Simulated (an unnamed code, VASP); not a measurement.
# CaSe: VASP beside the unnamed code, part 2 of 2

Aim: how closely do two programs agree when they are given the same cell, functional and k mesh? The structure shown is the end of the unnamed-code relaxation below.

VASP 6.6.1 and the unnamed code.

So far: Set-up; the unnamed code: relaxation, HSE06.

## 3. VASP: single point, HSE06

Level of this step: HSE06; plane waves and PAW (Ca_sv, Se) (VASP).

The same cell, functional, mesh and smearing now go to VASP, with its own data sets.

Lines of VASP's logs that name or quote its potential files are left out.

The run reads the wave functions of an earlier VASP run, which isn't shown here.

INCAR reads:

```
SYSTEM = CaSe
PREC = Accurate
ENCUT = 400
EDIFF = 1E-06
NELM = 100
ISMEAR = 0
SIGMA = 0.02
LREAL = .FALSE.
ALGO = Normal
LHFCALC = .TRUE.
AEXX = 0.25
GGA = PE
HFSCREEN = 0.208
LASPH = .TRUE.
NBANDS = 14
PRECFOCK = Fast
LORBIT = 11
LWAVE = .FALSE.
LCHARG = .FALSE.
KPAR = 8
ISIF = 2
```

POSCAR reads:

```
CaSe
1.0
    0.0000000000      2.9714286828      2.9714286828
    2.9714286828      0.0000000000      2.9714286828
    2.9714286828      2.9714286828      0.0000000000
Ca Se
1 1
Direct
    0.0000000000      0.0000000000      0.0000000000
    0.5000000000      0.5000000000      0.5000000000
```

KPOINTS reads:

```
Automatic mesh
0
Gamma
6 6 6
0 0 0
```

PAW data sets: Ca_sv and Se (PBE family, release 64).

Run with:

```sh
> mpirun -np 8 vasp_std
```

Numbers of over 12 decimals in the logs are rounded to 6 here.

What it wrote:

```text
[banner, memory and clock lines left out]
running    8 mpi-ranks, on    1 nodes
 distrk:  each k-point on    1 cores,    8 groups
 distr:  one band on    1 cores,    1 groups

 POSCAR found type information on POSCAR CaSe
 POSCAR found :  2 types and       2 ions
|                                                                             |
|           W    W    AA    RRRRR   N    N  II  N    N   GGGG   !!!           |
|           W    W   A  A   R    R  NN   N  II  NN   N  G    G  !!!           |
|           W    W  A    A  R    R  N N  N  II  N N  N  G       !!!           |
|           W WW W  AAAAAA  RRRRR   N  N N  II  N  N N  G  GGG   !            |
|           WW  WW  A    A  R   R   N   NN  II  N   NN  G    G                |
|           W    W  A    A  R    R  N    N  II  N    N   GGGG   !!!           |
|                                                                             |
|     For optimal performance we recommend to set                             |
|       NCORE = 2 up to number-of-cores-per-socket                            |
|     NCORE specifies how many cores store one orbital (NPAR=cpu/NCORE).      |
|     This setting can greatly improve the performance of VASP for DFT.       |
|     The default, NCORE=1 might be grossly inefficient on modern             |
|     multi-core architectures or massively parallel machines. Do your        |
|     Unfortunately you need to use the default for GW and RPA                |
|     calculations (for HF NCORE is supported but not extensively tested      |
|     yet).                                                                   |
|                                                                             |

 LDA part: xc-table for (Slater+PW92), standard interpolation
 found WAVECAR, reading the header
 POSCAR, INCAR and KPOINTS ok, starting setup
 FFT: planning ... GRIDC
 FFT: planning ... GRID_SOFT
 FFT: planning ... GRID
 reading WAVECAR
 the WAVECAR file was read successfully
 initial charge from wavefunction
 entering main loop
       N       E                     dE             d eps       ncg     rms          rms(c)
DAV:   1    -0.106888743333E+02   -0.10689E+02   -0.29815E-01   532   0.441E+00    0.175E+00
DAV:   2    -0.106902971539E+02   -0.14228E-02   -0.19406E-02   544   0.118E+00    0.116E+00
DAV:   3    -0.106880557026E+02    0.22415E-02   -0.22596E-03   568   0.428E-01    0.700E-01
DAV:   4    -0.106875704761E+02    0.48523E-03   -0.75163E-04   648   0.213E-01    0.407E-01
DAV:   5    -0.106874327778E+02    0.13770E-03   -0.13232E-04   630   0.839E-02    0.226E-01
DAV:   6    -0.106873809266E+02    0.51851E-04   -0.29009E-05   604   0.344E-02    0.122E-01
DAV:   7    -0.106873629577E+02    0.17969E-04   -0.87006E-06   572   0.192E-02    0.639E-02
DAV:   8    -0.106873572794E+02    0.56783E-05   -0.28773E-06   552   0.118E-02    0.327E-02
DAV:   9    -0.106873556416E+02    0.16378E-05   -0.92091E-07   380   0.742E-03    0.168E-02
DAV:  10    -0.106873553179E+02    0.32365E-06   -0.49422E-07   326   0.564E-03
   1 F= -.10687355E+02 E0= -.10687355E+02  d E =-.129725E-42
```

Parts of OUTCAR (step 3):

```text
ion  position               nearest neighbor table
   1  0.000  0.000  0.000-   2 2.97   2 2.97   2 2.97   2 2.97   2 2.97   2 2.97
   2  0.500  0.500  0.500-   1 2.97   1 2.97   1 2.97   1 2.97   1 2.97   1 2.97

  LATTYP: Found a face centered cubic cell.
 ALAT       =     5.9428573656

 Subroutine GETGRP returns: Found 48 space group operations
 (whereof 48 operations were pure point group operations)

The static configuration has the point symmetry O_h .

 Found     16 irreducible k-points:

   k-points           NKPTS =     16   k-points in BZ     NKDIM =    216   number of bands    NBANDS=     14

   dimension x,y,z NGX =    28 NGY =   28 NGZ =   28
   dimension x,y,z NGXF=    56 NGYF=   56 NGZF=   56

   ENCUT  =  400.0 eV  29.40 Ry    5.42 a.u.   6.85  6.85  6.85*2*pi/ulx,y,z

   NELECT =      16.0000    total number of electrons

 k-points in reciprocal lattice and weights: Automatic mesh
   0.00000000  0.00000000  0.00000000       0.005
   0.16666667  0.00000000  0.00000000       0.037
   0.33333333  0.00000000  0.00000000       0.037
   0.50000000  0.00000000  0.00000000       0.019
   0.16666667  0.16666667  0.00000000       0.028
   0.33333333  0.16666667  0.00000000       0.111
   0.50000000  0.16666667  0.00000000       0.111
  -0.33333333  0.16666667  0.00000000       0.111
  -0.16666667  0.16666667  0.00000000       0.056
[...]
-0.33333333  0.33333333  0.16666667       0.111
  -0.33333333  0.50000000  0.16666667       0.056

  exchange ACFDT corr.  =         0.00000000  see jH, gK, PRB 81, 115126

 average (electrostatic) potential at core
       1 -41.4366       2 -50.4617

 E-fermi :   1.9658

 k-point     1 :       0.0000    0.0000    0.0000
  band No.  band energies     occupation
    ...
      4     -20.5976      2.00000
      5     -11.0769      2.00000
      6       1.7761      2.00000
      7       1.7761      2.00000
      8       1.7761      2.00000
      9       5.9878      0.00000
     10       6.7142      0.00000
     11       6.7142      0.00000
     12       6.7142      0.00000
     13       7.3466      0.00000
    ...

 k-point     2 :       0.1667    0.0000    0.0000
  band No.  band energies     occupation
    ...
      4     -20.5990      2.00000
      5     -10.9002      2.00000
      6       0.5535      2.00000
      7       1.3962      2.00000
      8       1.3962      2.00000
      9       6.4780      0.00000
     10       7.1126      0.00000
     11       7.1126      0.00000
     12       7.6108      0.00000
     13       8.0605      0.00000
    ...

 k-point     3 :       0.3333    0.0000    0.0000
  band No.  band energies     occupation
    ...
      4     -20.6020      2.00000
      5     -10.5164      2.00000
      6      -1.0793      2.00000
      7       0.8021      2.00000
      8       0.8021      2.00000
      9       6.7250      0.00000
     10       8.0564      0.00000
     11       8.0564      0.00000
     12       9.1317      0.00000
     13       9.6156      0.00000
    ...

  Total        0.0109863      0.0109863      0.0109863      0.0000000     -0.0000000     -0.0000000
  in kB        0.3354569      0.3354569      0.3354569      0.0000000     -0.0000000     -0.0000000
  external PRESSURE =       0.3354569 kB  Pullay stress =       0.0000000 kB

  energy-cutoff  :      400.00
  volume of cell :       52.47
      direct lattice vectors                 reciprocal lattice vectors
     0.000000000  2.971428683  2.971428683    -0.168269224  0.168269224  0.168269224
     2.971428683  0.000000000  2.971428683     0.168269224 -0.168269224  0.168269224
     2.971428683  2.971428683  0.000000000     0.168269224  0.168269224 -0.168269224

 POSITION                                       TOTAL-FORCE (eV/Angst)
 -----------------------------------------------------------------------------------
      0.00000      0.00000      0.00000         0.000000      0.000000      0.000000
      2.97143      2.97143      2.97143        -0.000000     -0.000000     -0.000000
 -----------------------------------------------------------------------------------
    total drift:                               -0.000005     -0.000003     -0.000005

  FREE ENERGIE OF THE ION-ELECTRON SYSTEM (eV)
  ---------------------------------------------------
  free  energy   TOTEN  =       -10.6873553179 eV

  energy  without entropy=      -10.6873553179  energy(sigma->0) =      -10.68735532

 total charge
# of ion       s       p       d       tot
------------------------------------------
    1        2.028   5.857   0.195   8.081
    2        1.440   2.546   0.004   3.989
--------------------------------------------------
tot          3.468   8.403   0.199  12.070

[... 3 further parts left out ...]
```

The run ends at a pressure of 0.03 GPa.

## 4. Differences

Known differences besides the potentials themselves: exact exchange at q = 0 is treated differently, which shows on coarse meshes; VASP keeps PBE cores, the unnamed code makes them for the functional; the data sets hold 26 valence electrons in the unnamed code (on its default PAW (the set named soft_2) files) and 16 in VASP; the cutoff is 420 eV in the unnamed code and 400 eV in VASP; the unnamed code's pressure holds a Pulay correction, VASP's none; VASP takes a coarser grid for exact exchange (PRECFOCK = Fast). Total energies have different zeros and are not compared.

The two programs side by side:

| quantity | unnamed code | VASP | difference |
| --- | --- | --- | --- |
| pressure (GPa) | -0.02 | 0.03 | -0.05 |
| gap on the k mesh (eV) | 3.009 | 3.018 | -0.009 |

A gap on the mesh is an upper bound, since the band edges may lie between its points.

## 5. Results

```json
{
  "difference in gap on the k mesh (single point, HSE06)": "-0.0091 eV"
}
```

**Reading.** The difference in gap on the k mesh is -0.0091 eV (single point, HSE06), within the 0.08 eV picked in this series as the mark of a large difference. The data sets hold unlike numbers of valence electrons (26 in the unnamed code and 16 in VASP), so part of the differences may come from the potentials. 1 further pair of this series is not shown here. Such differences can come from data sets, numerical settings and the points named under the comparisons, not from the functional's error against experiment.

[Lines on the potential files, build, host, timing and source positions are cut from VASP's logs without a mark.]

[Logs are printed without paths, hosts, clocks, repeated set-up lines and the standing remarks that a program may print on its own settings, such as how far it seeks lower states.]

[Hosts, paths, dates, database ids (printed as entryN), source tags and the programs' standing remarks are cut or masked in the printed files.]

[VASP runs that did not converge can be left out without a line of their own.]
